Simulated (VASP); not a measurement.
# LiZn (Fd-3m) in VASP: a series of runs

The runs below take LiZn through single point, with r2SCAN.

Program: VASP 6.6.1. These are calculated values, not measurements. Logs are shortened: lines on timing, memory, paths and dates and some standing lists are left out, and cuts for length are marked.

### 1 The cell of the first run

Symmetry: Fd-3m, No. 227, cubic system. The conventional cell has a = 6.095 Å, b = 6.095 Å, c = 6.095 Å, α = 90.00°, β = 90.00°, γ = 90.00°. Li (site symmetry -43m) has 4 Li at 2.64 Å and 10 Zn at 2.64 to 3.05 Å within 3.5 Å. Zn (site symmetry -43m) has 10 Li at 2.64 to 3.05 Å and 4 Zn at 2.64 Å within 3.5 Å.

### 2 Single point, r2SCAN

POSCAR reads:

```
LiZn
1.0
    0.0000000000      3.0474848944      3.0474848944
    3.0474848944      0.0000000000      3.0474848944
    3.0474848944      3.0474848944      0.0000000000
Li Zn
2 2
Direct
    0.0000000000      0.0000000000      0.0000000000
    0.2500000000      0.2500000000      0.2500000000
    0.5000000000      0.5000000000      0.5000000000
    0.7500000000      0.7500000000      0.7500000000
```

INCAR.step1 reads:

```
SYSTEM = LiZn
ALGO     = Normal         ! electronic algorithm
EDIFF    = 1E-4           ! SCF threshold, eV
ENCUT    = 520            ! plane-wave cutoff, eV
GGA      = PE             ! functional
ISMEAR   = 0              ! smearing method
LASPH    = .True.         ! aspherical terms in the spheres
LCHARG   = .False.        ! write CHGCAR
LREAL    = .False.        ! projectors in reciprocal space
LWAVE    = .True.         ! write WAVECAR
NBANDS   = 23             ! bands
NELM     = 80             ! most SCF steps
PREC     = Accurate       ! precision mode
SIGMA    = 0.1            ! smearing width, eV
```

INCAR.step2 reads:

```
SYSTEM = LiZn
ALGO     = Normal         ! electronic algorithm
EDIFF    = 1E-6           ! SCF threshold, eV
ENCUT    = 520            ! plane-wave cutoff, eV
ISIF     = 2              ! what is computed and relaxed
ISMEAR   = 0              ! smearing method
ISTART   = 1            
LASPH    = .True.         ! aspherical terms in the spheres
LCHARG   = .False.        ! write CHGCAR
LMIXTAU  = .True.       
LREAL    = .False.        ! projectors in reciprocal space
LWAVE    = .False.        ! write WAVECAR
METAGGA  = R2SCAN         ! meta-GGA
NBANDS   = 23             ! bands
NELM     = 80             ! most SCF steps
PREC     = Accurate       ! precision mode
SIGMA    = 0.1            ! smearing width, eV
```

KPOINTS reads:

```
k-points
0
Gamma
  12 12 12
  0 0 0
```

Potentials or basis: VASP PAW PBE potentials, release 64 (Li_sv, Zn).

Started as:

```console
> cat potpaw_PBE.64/Li_sv/POTCAR potpaw_PBE.64/Zn/POTCAR > POTCAR
> cp INCAR.step1 INCAR
> mpirun -np 1 vasp_std > vasp.out
> cp INCAR.step2 INCAR
> mpirun -np 1 vasp_std > vasp.out
```

OUTCAR:

```text
SYSTEM = LiZn
   EDIFF = 1E-6
   ENCUT = 520
   ISIF = 2
   ISMEAR = 0
   ISTART = 1
   LASPH = .True.
   LREAL = .False.
   METAGGA = R2SCAN
   NELM = 80
   PREC = Accurate

 ion  position               nearest neighbor table
   1  0.000  0.000  0.000-   4 2.64   4 2.64   4 2.64   4 2.64
   2  0.250  0.250  0.250-   3 2.64   3 2.64   3 2.64   3 2.64
   3  0.500  0.500  0.500-   2 2.64   2 2.64   2 2.64   2 2.64   4 2.64   4 2.64   4 2.64   4 2.64

   4  0.750  0.750  0.750-   3 2.64   3 2.64   3 2.64   1 2.64   3 2.64   1 2.64   1 2.64   1 2.64

  LATTYP: Found a face centered cubic cell.
 ALAT       =     6.0949697888

  Lattice vectors:

 A1 = (   0.0000000000,   3.0474848944,   3.0474848944)
 A2 = (   3.0474848944,   0.0000000000,   3.0474848944)
 A3 = (   3.0474848944,   3.0474848944,   0.0000000000)

Analysis of symmetry for initial positions (statically):
=====================================================================
 Subroutine PRICEL returns:
 Original cell was already a primitive cell.

 Routine SETGRP: Setting up the symmetry group for a
 face centered cubic supercell.

 Subroutine GETGRP returns: Found 48 space group operations
 (whereof 24 operations were pure point group operations)
 out of a pool of 48 trial point group operations.

The static configuration has the point symmetry T_d .
 The point group associated with its full space group is O_h .

Analysis of symmetry for dynamics (positions and initial velocities):
=====================================================================
 Subroutine PRICEL returns:
 Original cell was already a primitive cell.

 Routine SETGRP: Setting up the symmetry group for a
 face centered cubic supercell.

 Subroutine GETGRP returns: Found 48 space group operations
 (whereof 24 operations were pure point group operations)
 out of a pool of 48 trial point group operations.

The dynamic configuration has the point symmetry T_d .
 The point group associated with its full space group is O_h .

 Subroutine INISYM returns: Found 48 space group operations
 (whereof 24 operations are pure point group operations),
 and found     1 'primitive' translations

----------------------------------------------------------------------------------------

                                     Primitive cell

  volume of cell :      56.6050

  direct lattice vectors                    reciprocal lattice vectors
[... 91 lines left out ...]
   EDIFF  = 0.1E-05   stopping-criterion for ELM
   LREAL  =      F    real-space projection
   EDIFFG = 0.1E-04   stopping-criterion for IOM
   NSW    =      0    number of steps for IOM
   IBRION =     -1    ionic relax: 0-MD 1-quasi-New 2-CG
   NFREE  =      0    steps in history (QN), initial steepest desc. (CG)
   ISIF   =      2    stress and relaxation
   ISYM   =      2    0-nonsym 1-usesym 2-fastsym
   POTIM  = 0.5000    time-step for ionic-motion
   TEBEG  =    0.0;   TEEND  =   0.0 temperature during run
   PSTRESS=    0.0 pullay stress
   NELECT =      30.0000    total number of electrons
   NUPDOWN=      -1.0000    fix difference up-down
   EMIN   =  10.00;   EMAX   =-10.00  energy-range for DOS
   EFERMI =   0.00;   METHOD = LEGACY
   ISMEAR =     0;   SIGMA  =   0.10  broadening in eV -4-tet -1-fermi 0-gaus
   EFERMI_NEDOS =   21; number of points for ismear=-14 and -15
   IALGO  =     38    algorithm
   IMIX   =      4    mixing-type and parameters
     AMIX     =   0.40;   BMIX     =  1.00
     AMIX_MAG =   1.60;   BMIX_MAG =  1.00
  volume/ion in A,a.u.               =      14.15        95.50
  Fermi-wavevector in a.u.,A,eV,Ry     =   1.324841  2.503586 23.880988  1.755203
  Thomas-Fermi vector in A             =   2.454346
   LORBIT       =      0    0 simple, 1 ext, 2 COOP (PROOUT), +10 PAW based schemes
   METAGGA = R2SCAN    functional components
   LHFCALC =     F    Hartree Fock is set to
   AEXX    =    0.0000 exact exchange contribution
   IVDW    =     0    specifies the selected vdW correction
   LEPSILON=     F    determine dielectric tensor
   LRPA    =     F    only Hartree local field effects (RPA)
 non-spin polarized calculation
 Gauss-broadening in eV      SIGMA  =   0.10
  energy-cutoff  :      520.00
  volume of cell :       56.60
 maximum number of plane-waves:      1546
   NGX = 17   NGY = 17   NGZ = 17

 number of electron      30.0000018 magnetization

 Free energy of the ion-electron system (eV)
  ---------------------------------------------------
  ext. energy  EPLUGINS =         0.00000000
  ---------------------------------------------------
  free energy    TOTEN  =       -23.45787599 eV

  energy without entropy =      -23.45071098  energy(sigma->0) =      -23.45429348

 E-fermi :   2.1834     XC(G=0): -10.8101

 val. band max:        2.1548672182   @ k =  -0.1667   0.1667   0.0000
 cond. band min:       2.1891555517   @ k =   0.5000   0.3333   0.1667
 fundamental gap:      0.0342883335
 Fermi energy:         2.1834466538

 k-point     1 :       0.0000    0.0000    0.0000
  band No.  band energies     occupation
      1     -45.3603      2.00000
      2     -45.3009      2.00000
      3      -6.0570      2.00000
      4      -5.4454      2.00000
      5      -5.4454      2.00000
      6      -5.4454      2.00000
[... 613 lines left out ...]
     22      11.8167      0.00000
     23      13.3799      0.00000

 [... further k-points ...]

------------------------ aborting loop because EDIFF is reached ----------------------------------------

  FORCE on cell =-STRESS in cart. coord.  units (eV):
  Direction    XX          YY          ZZ          XY          YZ          ZX
  --------------------------------------------------------------------------------------
  -------------------------------------------------------------------------------------
  Total       -0.0982157     -0.0982157     -0.0982157      0.0000000      0.0000000     -0.0000000
  in kB       -2.7799484     -2.7799484     -2.7799484      0.0000000      0.0000000     -0.0000000
  external PRESSURE =      -2.7799484 kB  Pullay stress =       0.0000000 kB

 VOLUME and BASIS-vectors are now :
 -----------------------------------------------------------------------------
  energy-cutoff  :      520.00
  volume of cell :       56.60
      direct lattice vectors                 reciprocal lattice vectors
     0.000000000  3.047484894  3.047484894    -0.164069722  0.164069722  0.164069722
     3.047484894  0.000000000  3.047484894     0.164069722 -0.164069722  0.164069722
     3.047484894  3.047484894  0.000000000     0.164069722  0.164069722 -0.164069722

 POSITION                                       TOTAL-FORCE (eV/Angst)
 -----------------------------------------------------------------------------------
      0.00000      0.00000      0.00000         0.000000      0.000000     -0.000000
      1.52374      1.52374      1.52374        -0.000000     -0.000000      0.000000
      3.04748      3.04748      3.04748        -0.000000     -0.000000      0.000000
      4.57123      4.57123      4.57123         0.000000      0.000000     -0.000000
 -----------------------------------------------------------------------------------
    total drift:                                0.000000     -0.000000      0.000000

  FREE ENERGIE OF THE ION-ELECTRON SYSTEM (eV)
  ---------------------------------------------------
  free  energy   TOTEN  =       -23.4578759869 eV

  energy  without entropy=      -23.4507109796  energy(sigma->0) =      -23.45429348
```

OUTCAR.step1:

```text
SYSTEM = LiZn
   EDIFF = 1E-4
   ENCUT = 520
   GGA = PE
   ISMEAR = 0
   LASPH = .True.
   LREAL = .False.
   NELM = 80
[... 853 lines left out ...]
      1.52374      1.52374      1.52374         0.000000      0.000000      0.000000
      3.04748      3.04748      3.04748         0.000000      0.000000     -0.000000
      4.57123      4.57123      4.57123        -0.000000     -0.000000      0.000000
 -----------------------------------------------------------------------------------
    total drift:                               -0.000000     -0.000000      0.000000

  FREE ENERGIE OF THE ION-ELECTRON SYSTEM (eV)
  ---------------------------------------------------
  free  energy   TOTEN  =        -6.9002437016 eV

  energy  without entropy=       -6.8927465508  energy(sigma->0) =       -6.89649513
```

Run time: 2.9 min. Hardware: 1 thread of Intel Xeon Platinum 8375C at 2.90GHz (Ice Lake), shared host; peak memory 0.23 GiB.

Results:

```yaml
Free_energy: -23.4579 eV
Band_gap_on_the_k_mesh: zero (bands 15 and 16 overlap by 5.34 eV)
```

Caveat: the cutoff is under 1.25 times the usual one of these potentials, so pressure, stress and relaxed cells hold a basis-set (Pulay) error; the PAW data sets were made with another functional, which shifts forces and pressure a little.

### 3 Single point, r2SCAN

POSCAR is that of step 2.

INCAR.step1 reads:

```
PREC     = Accurate       # precision mode
ENCUT    = 520            # plane-wave cutoff, eV
ISMEAR   = 0              # smearing method
SIGMA    = 0.1            # smearing width, eV
LREAL    = F              # projectors in reciprocal space
LASPH    = T              # aspherical terms in the spheres
NELM     = 100            # most SCF steps
NBANDS   = 23             # bands
GGA      = PE             # functional
ALGO     = Normal         # electronic algorithm
EDIFF    = 1E-4           # SCF threshold, eV
LWAVE    = T              # write WAVECAR
LCHARG   = F              # write CHGCAR
```

INCAR.step2 reads:

```
PREC     = Accurate       # precision mode
ENCUT    = 520            # plane-wave cutoff, eV
EDIFF    = 1E-6           # SCF threshold, eV
ISMEAR   = 0              # smearing method
SIGMA    = 0.1            # smearing width, eV
LREAL    = F              # projectors in reciprocal space
LASPH    = T              # aspherical terms in the spheres
NELM     = 100            # most SCF steps
ALGO     = Normal         # electronic algorithm
ISIF     = 2              # what is computed and relaxed
LWAVE    = F              # write WAVECAR
LCHARG   = F              # write CHGCAR
METAGGA  = R2SCAN         # meta-GGA
LMIXTAU  = T            
NBANDS   = 23             # bands
ISTART   = 1
```

KPOINTS reads:

```
Automatic mesh
0
Gamma
  12 12 12
```

Potentials or basis: VASP PAW PBE potentials, release 64 (Li_sv, Zn).

Started as:

```console
> cat potpaw_PBE.64/Li_sv/POTCAR potpaw_PBE.64/Zn/POTCAR > POTCAR
> cp INCAR.step1 INCAR
> mpirun -np 1 vasp_std > vasp.out
> cp INCAR.step2 INCAR
> mpirun -np 1 vasp_std > vasp.out
```

It took 3.1 min on 1 thread of Intel Xeon Platinum 8375C at 2.90GHz (Ice Lake), shared host; peak memory 0.23 GiB.

The run converged. Its results:

```yaml
Free_energy: -23.4579 eV
Band_gap_on_the_k_mesh: zero (bands 15 and 16 overlap by 5.34 eV)
```

Levels at points of the mesh, in eV from the Fermi level:
```
           k point  band 11  band 12  band 13  band 14  band 15  band 16  band 17  band 18  band 19  band 20
(0.00, 0.00, 0.00)    -7.19    -6.97    -6.97     3.70     3.70     3.70     3.85     3.85     3.85     6.01
(0.50, 0.00, 0.00)    -7.00    -7.00    -5.77    -4.03     1.84     1.84     3.47     3.47     4.16     8.01
(0.50, 0.50, 0.00)    -6.97    -6.97    -4.36    -4.36    -1.08    -1.08     3.10     3.10    11.37    11.37
```

Caveat: the cutoff is under 1.25 times the usual one of these potentials, so pressure, stress and relaxed cells hold a basis-set (Pulay) error; the PAW data sets were made with another functional, which shifts forces and pressure a little.

### 4 Single point, r2SCAN (14.58 Å³/atom)

This run uses another cell than the first one, of 14.58 Å³/atom.

POSCAR reads:

```
LiZn
1.0
    0.0000000000      3.0776599746      3.0776599746
    3.0776599746      0.0000000000      3.0776599746
    3.0776599746      3.0776599746      0.0000000000
Li Zn
2 2
Direct
    0.0000000000      0.0000000000      0.0000000000
    0.2500000000      0.2500000000      0.2500000000
    0.5000000000      0.5000000000      0.5000000000
    0.7500000000      0.7500000000      0.7500000000
```

INCAR.step1 reads:

```
SYSTEM = LiZn
PREC = Accurate ; ENCUT = 520
ISMEAR = 0 ; SIGMA = 0.1
LREAL = .FALSE. ; LASPH = .TRUE.
NELM = 80 ; NBANDS = 23
GGA = PE ; ALGO = Normal
EDIFF = 1E-4 ; LWAVE = .TRUE.
LCHARG = .FALSE.
```

INCAR.step2 reads:

```
SYSTEM = LiZn
PREC = Accurate ; ENCUT = 520
EDIFF = 1E-6 ; ISMEAR = 0
SIGMA = 0.1 ; LREAL = .FALSE.
LASPH = .TRUE. ; NELM = 80
ALGO = Normal ; ISIF = 2
LWAVE = .FALSE. ; LCHARG = .FALSE.
METAGGA = R2SCAN ; LMIXTAU = .TRUE.
NBANDS = 23 ; ISTART = 1
```

KPOINTS reads:

```
regular mesh
0
G
  12 12 12
  0 0 0
```

Started as:

```console
> cat potpaw_PBE.64/Li_sv/POTCAR potpaw_PBE.64/Zn/POTCAR > POTCAR
> cp INCAR.step1 INCAR
> mpirun -np 1 vasp_std > vasp.out
> cp INCAR.step2 INCAR
> mpirun -np 1 vasp_std > vasp.out
```

It took 3.4 min on 1 thread of Intel Xeon Platinum 8375C at 2.90GHz (Ice Lake), shared host; peak memory 0.23 GiB.

Results (log left out):

```
Free energy            : -23.4494 eV
Band gap on the k mesh : zero (bands 15 and 16 overlap by 5.23 eV)
```

Levels at points of the mesh, in eV from the Fermi level:
```csv
k point,band 12,band 13,band 14,band 15,band 16,band 17,band 18,band 19
"(0.00, 0.00, 0.00)",-6.96,-6.96,3.63,3.63,3.63,3.79,3.79,3.79
"(0.50, 0.00, 0.00)",-6.98,-5.72,-3.97,1.81,1.81,3.42,3.42,3.98
"(0.50, 0.50, 0.00)",-6.95,-4.31,-4.31,-1.04,-1.04,2.99,2.99,11.14
```

Caveat: the cutoff is under 1.25 times the usual one of these potentials, so pressure, stress and relaxed cells hold a basis-set (Pulay) error; the PAW data sets were made with another functional, which shifts forces and pressure a little.

(Continued in part 2 of 2.)

The gap in the log of VASP goes by the Fermi energy; the results here count the filled bands.